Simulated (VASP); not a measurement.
Rb3Al4Si4O16 (a cell with a defect), 27 atoms in the cell. The cell holds a defect, 27 atoms: a = 8.908 Å, b = 9.343 Å, c = 5.380 Å, α = 90.00°, β = 90.00°, γ = 90.00°. 

* Program: VASP 6.6.1
* Task: single point
* Functional: PBE
* Potentials or basis: VASP PAW PBE potentials, release 64 (Rb_sv, Al, Si, O)
* Cutoff: 520 eV
* k mesh: 1 × 1 × 2
* Occupations: fermi-dirac, width 0.05 eV
* Spin: no spin polarisation
* Dipole correction: no
* Charge: -1
* Further INCAR settings: LREAL = Auto; ALGO = Normal; EDIFF = 1e-07; NBANDS = 94; NELECT = 152.0

Potentials or basis: VASP PAW PBE potentials, release 64 (Rb_sv, Al, Si, O).

Command:

```sh
$ cat potpaw_PBE.64/Rb_sv/POTCAR potpaw_PBE.64/Al/POTCAR potpaw_PBE.64/Si/POTCAR potpaw_PBE.64/O/POTCAR > POTCAR
$ mpirun -np 1 vasp_std > vasp.out
```

Hardware: 1 thread of Intel(R) Xeon(R) Platinum 8175M CPU @ 2.50GHz (Skylake/Cascade Lake) (shared host).

**Question.** Estimate the wall time of this run.

**Answer.** It took 4.6 min on 1 thread of Intel(R) Xeon(R) Platinum 8175M CPU @ 2.50GHz (Skylake/Cascade Lake), on a shared host, peak memory 0.46 GiB. Counts: scf iterations 19, k points 2.
